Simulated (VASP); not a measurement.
# Li2HfN2 (P-3m1) in VASP: further runs

Li2HfN2 is run at these levels: r2SCAN; tasks: single point.

Everything below comes from runs of VASP 6.6.1. Logs are shortened: lines on timing, memory, paths and dates and some standing lists are left out, and cuts for length are marked.

### Step 1. The cell of the first run

It takes space group P-3m1 (No. 164, trigonal). Conventional cell: a = 3.237 Å, b = 3.237 Å, c = 5.424 Å, α = 90.00°, β = 90.00°, γ = 120.00°. Li (site symmetry 3m) has 4 N at 2.07 to 2.15 Å and 3 Li at 2.26 Å and 3 Hf at 2.79 Å within 2.8 Å. Within 2.9 Å of Hf (site symmetry -3m) lie 6 N at 2.22 Å and 6 Li at 2.79 Å. N (site symmetry 3m) has 4 Li at 2.07 to 2.15 Å and 3 Hf at 2.22 Å within 2.7 Å.

### Step 2. Single point, r2SCAN

Input file POSCAR:

```
Li2HfN2
1.0
    3.2371209500      0.0000000000      0.0000000000
   -1.6185604800      2.8034289800      0.0000000000
    0.0000000000      0.0000000000      5.4235951800
Li Hf N
2 1 2
Direct
    0.6666666667      0.3333333333      0.3827885700
    0.3333333333      0.6666666667      0.6172114300
    0.0000000000      0.0000000000      0.0000000000
    0.6666666667      0.3333333333      0.7793848600
    0.3333333333      0.6666666667      0.2206151400
```

Input file INCAR.step1:

```
SYSTEM = Li2HfN2
PREC = Accurate ; ENCUT = 520
ISMEAR = 0 ; SIGMA = 0.01
LREAL = .False. ; LASPH = .True.
NELM = 60 ; NBANDS = 21
GGA = PE ; ALGO = Normal
EDIFF = 1E-4 ; LWAVE = .True.
LCHARG = .False.
```

Input file INCAR.step2:

```
SYSTEM = Li2HfN2
PREC = Accurate ; ENCUT = 520
EDIFF = 1E-6 ; ISMEAR = 0
SIGMA = 0.01 ; LREAL = .False.
LASPH = .True. ; NELM = 60
ALGO = Normal ; ISIF = 2
LWAVE = .False. ; LCHARG = .True.
METAGGA = R2SCAN ; LMIXTAU = .True.
LELF = .True. ; LVHAR = .True.
NBANDS = 21 ; ISTART = 1
```

Input file KPOINTS:

```
regular mesh
0
Gamma
  7 7 4
  0 0 0
```

Potentials or basis: VASP PAW PBE potentials, release 64 (Li_sv, Hf_pv, N).

Started as:

```console
cat potpaw_PBE.64/Li_sv/POTCAR potpaw_PBE.64/Hf_pv/POTCAR potpaw_PBE.64/N/POTCAR > POTCAR
cp INCAR.step1 INCAR
mpirun -np 1 vasp_std > vasp.out
cp INCAR.step2 INCAR
mpirun -np 1 vasp_std > vasp.out
```

OUTCAR:

```text
SYSTEM = Li2HfN2
   PREC = Accurate
   ENCUT = 520
   EDIFF = 1E-6
   ISMEAR = 0
   LREAL = .False.
   LASPH = .True.
   NELM = 60
   ISIF = 2
   METAGGA = R2SCAN
   ISTART = 1

 ion  position               nearest neighbor table
   1  0.667  0.333  0.383-   5 2.07   5 2.07   5 2.07   4 2.15   2 2.26   2 2.26   2 2.26   3 2.79
                             3 2.79   3 2.79
   2  0.333  0.667  0.617-   4 2.07   4 2.07   4 2.07   5 2.15   1 2.26   1 2.26   1 2.26   3 2.79
                             3 2.79   3 2.79
   3  0.000  0.000  0.000-   4 2.22   5 2.22   4 2.22   5 2.22   4 2.22   5 2.22   2 2.79   1 2.79
                             1 2.79   2 2.79   1 2.79   2 2.79
   4  0.667  0.333  0.779-   2 2.07   2 2.07   2 2.07   1 2.15   3 2.22   3 2.22   3 2.22
   5  0.333  0.667  0.221-   1 2.07   1 2.07   1 2.07   2 2.15   3 2.22   3 2.22   3 2.22

  LATTYP: Found a hexagonal cell.
 ALAT       =     3.2371209500
 C/A-ratio  =     1.6754379165

  Lattice vectors:

 A1 = (   3.2371209500,   0.0000000000,   0.0000000000)
 A2 = (  -1.6185604800,   2.8034289800,   0.0000000000)
 A3 = (   0.0000000000,   0.0000000000,   5.4235951800)

Analysis of symmetry for initial positions (statically):
=====================================================================
 Subroutine PRICEL returns:
 Original cell was already a primitive cell.

 Routine SETGRP: Setting up the symmetry group for a
 hexagonal supercell.

 Subroutine GETGRP returns: Found 12 space group operations
 (whereof 12 operations were pure point group operations)
 out of a pool of 24 trial point group operations.

The static configuration has the point symmetry D_3d.

Analysis of symmetry for dynamics (positions and initial velocities):
=====================================================================
 Subroutine PRICEL returns:
 Original cell was already a primitive cell.

 Routine SETGRP: Setting up the symmetry group for a
 hexagonal supercell.

 Subroutine GETGRP returns: Found 12 space group operations
 (whereof 12 operations were pure point group operations)
 out of a pool of 24 trial point group operations.

The dynamic configuration has the point symmetry D_3d.

 Subroutine INISYM returns: Found 12 space group operations
 (whereof 12 operations are pure point group operations),
 and found     1 'primitive' translations

----------------------------------------------------------------------------------------

                                     Primitive cell

  volume of cell :      49.2193

  direct lattice vectors                    reciprocal lattice vectors
     3.237120950  0.000000000  0.000000000     0.308916477  0.178353012  0.000000000
    -1.618560480  2.803428980  0.000000000     0.000000000  0.356706022  0.000000000
     0.000000000  0.000000000  5.423595180     0.000000000  0.000000000  0.184379543

  length of vectors
     3.237120950  3.237120954  5.423595180     0.356706023  0.356706022  0.184379543

  position of ions in fractional coordinates (direct lattice)
     0.666666667  0.333333333  0.382788570
     0.333333333  0.666666667  0.617211430
     0.000000000  0.000000000  0.000000000
     0.666666667  0.333333333  0.779384860
     0.333333333  0.666666667  0.220615140

  ion indices of the primitive-cell ions
   primitive index   ion index
                 1           1
                 2           2
                 3           3
                 4           4
                 5           5

----------------------------------------------------------------------------------------

 KPOINTS: regular mesh

Automatic generation of k-mesh.
 Grid dimensions read from file:
 generate k-points for:    7    7    4

 Generating k-lattice:

  Cartesian coordinates                     Fractional coordinates (reciprocal lattice)
     0.044130925  0.025479002  0.000000000     0.142857143  0.000000000  0.000000000
     0.000000000  0.050958003  0.000000000     0.000000000  0.142857143  0.000000000
     0.000000000  0.000000000  0.046094886     0.000000000  0.000000000  0.250000000

  Length of vectors
     0.050958003  0.050958003  0.046094886

  Shift w.r.t. Gamma in fractional coordinates (k-lattice)
     0.000000000  0.000000000  0.000000000

 Subroutine IBZKPT returns following result:
 ===========================================

 Found     28 irreducible k-points:

 Following reciprocal coordinates:
            Coordinates               Weight
  0.000000  0.000000  0.000000      1.000000
  0.142857 -0.000000  0.000000      6.000000
  0.285714 -0.000000  0.000000      6.000000
  0.428571  0.000000  0.000000      6.000000
  0.142857  0.142857  0.000000      6.000000
  0.285714  0.142857  0.000000     12.000000
[... 16 lines left out ...]
  0.285714 -0.000000  0.500000      6.000000
  0.428571  0.000000  0.500000      6.000000
 [... further k-points ...]
   k-points           NKPTS =     28   k-points in BZ     NKDIM =     28   number of bands    NBANDS=     21
   number of dos      NEDOS =    301   number of ions     NIONS =      5
   total plane-waves  NPLWV =  23040
   dimension x,y,z NGX =    24 NGY =   24 NGZ =   40
   dimension x,y,z NGXF=    48 NGYF=   48 NGZF=   80
   ions per type =               2   1   2
   NGX,Y,Z   is equivalent  to a cutoff of  12.33, 12.33, 12.26 a.u.
   NGXF,Y,Z  is equivalent  to a cutoff of  24.65, 24.65, 24.52 a.u.
 SYSTEM =  Li2HfN2
   PREC   = accura    normal or accurate (medium, high low for compatibility)
   ISTART =      1    job   : 0-new  1-cont  2-samecut
   ICHARG =      0    charge: 1-file 2-atom 10-const
   ISPIN  =      1    spin polarized calculation?
   LNONCOLLINEAR =      F non collinear calculations
   LSORBIT =      F    spin-orbit coupling
   LASPH  =      T    aspherical Exc in radial PAW
   ENCUT  =  520.0 eV  38.22 Ry    6.18 a.u.   6.02  6.02 10.08*2*pi/ulx,y,z
   NELM   =     60;   NELMIN=  2; NELMDL=  0     # of ELM steps
   EDIFF  = 0.1E-05   stopping-criterion for ELM
   LREAL  =      F    real-space projection
   EDIFFG = 0.1E-04   stopping-criterion for IOM
   NSW    =      0    number of steps for IOM
   IBRION =     -1    ionic relax: 0-MD 1-quasi-New 2-CG
   NFREE  =      0    steps in history (QN), initial steepest desc. (CG)
   ISIF   =      2    stress and relaxation
   ISYM   =      2    0-nonsym 1-usesym 2-fastsym
   POTIM  = 0.5000    time-step for ionic-motion
   TEBEG  =    0.0;   TEEND  =   0.0 temperature during run
   PSTRESS=    0.0 pullay stress
   NELECT =      26.0000    total number of electrons
   NUPDOWN=      -1.0000    fix difference up-down
   EMIN   =  10.00;   EMAX   =-10.00  energy-range for DOS
   EFERMI =   0.00;   METHOD = LEGACY
   ISMEAR =     0;   SIGMA  =   0.01  broadening in eV -4-tet -1-fermi 0-gaus
   EFERMI_NEDOS =   21; number of points for ismear=-14 and -15
   IALGO  =     38    algorithm
   IMIX   =      4    mixing-type and parameters
     AMIX     =   0.40;   BMIX     =  1.00
     AMIX_MAG =   1.60;   BMIX_MAG =  1.00
  volume/ion in A,a.u.               =       9.84        66.43
  Fermi-wavevector in a.u.,A,eV,Ry     =   1.323389  2.500842 23.828661  1.751357
  Thomas-Fermi vector in A             =   2.453000
   LORBIT       =      0    0 simple, 1 ext, 2 COOP (PROOUT), +10 PAW based schemes
   METAGGA = R2SCAN    functional components
   LHFCALC =     F    Hartree Fock is set to
   AEXX    =    0.0000 exact exchange contribution
   IVDW    =     0    specifies the selected vdW correction
   LEPSILON=     F    determine dielectric tensor
   LRPA    =     F    only Hartree local field effects (RPA)
 non-spin polarized calculation
 Gauss-broadening in eV      SIGMA  =   0.01
  energy-cutoff  :      520.00
  volume of cell :       49.22
 maximum number of plane-waves:      1347
   NGX = 13   NGY = 13   NGZ = 21

 number of electron      26.0000013 magnetization

 Free energy of the ion-electron system (eV)
  ---------------------------------------------------
  ext. energy  EPLUGINS =         0.00000000
  ---------------------------------------------------
  free energy    TOTEN  =       -75.33462296 eV

  energy without entropy =      -75.33462296  energy(sigma->0) =      -75.33462296

 E-fermi :   4.1834     XC(G=0): -11.7550

 val. band max:        4.1295587633   @ k =   0.0000   0.0000   0.0000
 cond. band min:       6.5078228562   @ k =   0.4286   0.0000   0.5000
 fundamental gap:      2.3782640929
 Fermi energy:         4.1833699636

 k-point     1 :       0.0000    0.0000    0.0000
  band No.  band energies     occupation
      1     -41.8399      2.00000
      2     -41.6554      2.00000
      3     -26.7175      2.00000
      4     -26.2958      2.00000
      5     -26.2958      2.00000
      6     -10.7054      2.00000
[... 13 lines left out ...]
     20      12.7363      0.00000
     21      14.1394      0.00000

 k-point     2 :       0.1429   -0.0000    0.0000
  band No.  band energies     occupation
      1     -41.8302      2.00000
      2     -41.6618      2.00000
      3     -26.6910      2.00000
      4     -26.4236      2.00000
      5     -26.3221      2.00000
      6     -10.4068      2.00000
[... 13 lines left out ...]
     20      13.7821      0.00000
     21      14.4043      0.00000

 k-point     3 :       0.2857   -0.0000    0.0000
  band No.  band energies     occupation
      1     -41.8044      2.00000
      2     -41.6798      2.00000
      3     -26.7029      2.00000
      4     -26.6268      2.00000
      5     -26.3808      2.00000
      6      -9.8030      2.00000
[... 13 lines left out ...]
     20      13.9490      0.00000
     21      16.1359      0.00000
[... 457 lines left out ...]
 k-point    23 :       0.2857   -0.0000    0.5000
  band No.  band energies     occupation
      1     -41.8046      2.00000
      2     -41.6797      2.00000
      3     -26.7032      2.00000
      4     -26.6270      2.00000
      5     -26.3807      2.00000
      6      -9.7650      2.00000
[... 13 lines left out ...]
     20      14.4522      0.00000
     21      15.9026      0.00000

 k-point    24 :       0.4286    0.0000    0.5000
  band No.  band energies     occupation
      1     -41.7751      2.00000
      2     -41.7028      2.00000
      3     -26.9119      2.00000
      4     -26.5799      2.00000
      5     -26.4272      2.00000
      6      -9.7387      2.00000
[... 13 lines left out ...]
     20      15.6575      0.00000
     21      15.9275      0.00000

 [... further k-points ...]

------------------------ aborting loop because EDIFF is reached ----------------------------------------

  FORCE on cell =-STRESS in cart. coord.  units (eV):
  Direction    XX          YY          ZZ          XY          YZ          ZX
  --------------------------------------------------------------------------------------
  -------------------------------------------------------------------------------------
  Total       -0.0498138     -0.0498138     -0.0656568      0.0000000      0.0000000     -0.0000000
  in kB       -1.6215278     -1.6215278     -2.1372463      0.0000000      0.0000000     -0.0000000
  external PRESSURE =      -1.7934340 kB  Pullay stress =       0.0000000 kB

 VOLUME and BASIS-vectors are now :
 -----------------------------------------------------------------------------
  energy-cutoff  :      520.00
  volume of cell :       49.22
      direct lattice vectors                 reciprocal lattice vectors
     3.237120950  0.000000000  0.000000000     0.308916477  0.178353012  0.000000000
    -1.618560480  2.803428980  0.000000000     0.000000000  0.356706022  0.000000000
     0.000000000  0.000000000  5.423595180     0.000000000  0.000000000  0.184379543

 POSITION                                       TOTAL-FORCE (eV/Angst)
 -----------------------------------------------------------------------------------
      1.61856      0.93448      2.07609        -0.000000      0.000000     -0.013557
     -0.00000      1.86895      3.34750         0.000000      0.000000      0.013557
      0.00000      0.00000      0.00000         0.000000      0.000000      0.000000
      1.61856      0.93448      4.22707        -0.000000      0.000000     -0.010740
     -0.00000      1.86895      1.19653         0.000000     -0.000000      0.010740
 -----------------------------------------------------------------------------------
    total drift:                                0.000000      0.000000     -0.000000

  FREE ENERGIE OF THE ION-ELECTRON SYSTEM (eV)
  ---------------------------------------------------
  free  energy   TOTEN  =       -75.3346229572 eV

  energy  without entropy=      -75.3346229572  energy(sigma->0) =      -75.33462296
```

Run time: 3.2 min. Hardware: 1 thread of AMD EPYC 7R13, shared host; peak memory 0.16 GiB.

Results:

```
Free energy            : -75.3346 eV
Largest force          : 0.014 eV/Å
Band gap on the k mesh : 2.38 eV (least direct gap 3.25 eV)
```

Forces in eV/Å, atoms in the order of the input:
```
Li   0.000  0.000 -0.014
Li   0.000  0.000  0.014
Hf   0.000  0.000  0.000
N    0.000  0.000 -0.011
N    0.000  0.000  0.011
```

Caveat: the cutoff is under 1.25 times the usual one of these potentials, so pressure, stress and relaxed cells hold a basis-set (Pulay) error; the PAW data sets were made with another functional, which shifts forces and pressure a little; spin-orbit coupling is left out, which moves the levels of the heavy elements.

### Step 3. Single point, r2SCAN

POSCAR is that of step 2.

Input file INCAR.step1:

```
PREC     = Accurate       # precision mode
ENCUT    = 520            # plane-wave cutoff, eV
ISMEAR   = 0              # smearing method
SIGMA    = 0.01           # smearing width, eV
LREAL    = F              # projectors in reciprocal space
LASPH    = T              # aspherical terms in the spheres
NELM     = 100            # most SCF steps
NBANDS   = 21             # bands
GGA      = PE             # functional
ALGO     = Normal         # electronic algorithm
EDIFF    = 1E-4           # SCF threshold, eV
LWAVE    = T              # write WAVECAR
LCHARG   = F              # write CHGCAR
```

Input file INCAR.step2:

```
PREC     = Accurate       # precision mode
ENCUT    = 520            # plane-wave cutoff, eV
EDIFF    = 1E-6           # SCF threshold, eV
ISMEAR   = 0              # smearing method
SIGMA    = 0.01           # smearing width, eV
LREAL    = F              # projectors in reciprocal space
LASPH    = T              # aspherical terms in the spheres
NELM     = 100            # most SCF steps
ALGO     = Normal         # electronic algorithm
ISIF     = 2              # what is computed and relaxed
LWAVE    = F              # write WAVECAR
LCHARG   = T              # write CHGCAR
METAGGA  = R2SCAN         # meta-GGA
LMIXTAU  = T            
LELF     = T              # ELF
LVHAR    = T            
NBANDS   = 21             # bands
ISTART   = 1
```

Input file KPOINTS:

```
regular mesh
0
Gamma
  7 7 4
```

Potentials or basis: VASP PAW PBE potentials, release 64 (Li_sv, Hf_pv, N).

Started as:

```console
cat potpaw_PBE.64/Li_sv/POTCAR potpaw_PBE.64/Hf_pv/POTCAR potpaw_PBE.64/N/POTCAR > POTCAR
cp INCAR.step1 INCAR
mpirun -np 1 vasp_std > vasp.out
cp INCAR.step2 INCAR
mpirun -np 1 vasp_std > vasp.out
```

Run time: 2.9 min. Hardware: 1 thread of AMD EPYC 7R13, shared host; peak memory 0.16 GiB.

It converged, with:

* Free energy: -75.3346 eV
* Largest force: 0.014 eV/Å
* Band gap on the k mesh: 2.38 eV (least direct gap 3.25 eV)

Forces in eV/Å, atoms in the order of the input:
```
Li   0.000  0.000 -0.014
Li   0.000  0.000  0.014
Hf   0.000  0.000  0.000
N    0.000  0.000 -0.011
N    0.000  0.000  0.011
```

Levels at points of the mesh, in eV from the valence-band top:
```tsv
k point	band 10	band 11	band 12	band 13	band 14	band 15	band 16	band 17
(0.00, 0.00, 0.00)	-2.90	-0.41	0.00	0.00	3.96	3.96	4.48	5.43
(0.00, 0.00, 0.50)	-2.83	-2.01	-0.19	-0.19	3.87	3.87	4.95	7.22
```

Caveat: the cutoff is under 1.25 times the usual one of these potentials, so pressure, stress and relaxed cells hold a basis-set (Pulay) error; the PAW data sets were made with another functional, which shifts forces and pressure a little; spin-orbit coupling is left out, which moves the levels of the heavy elements. A k mesh can miss the band edges.
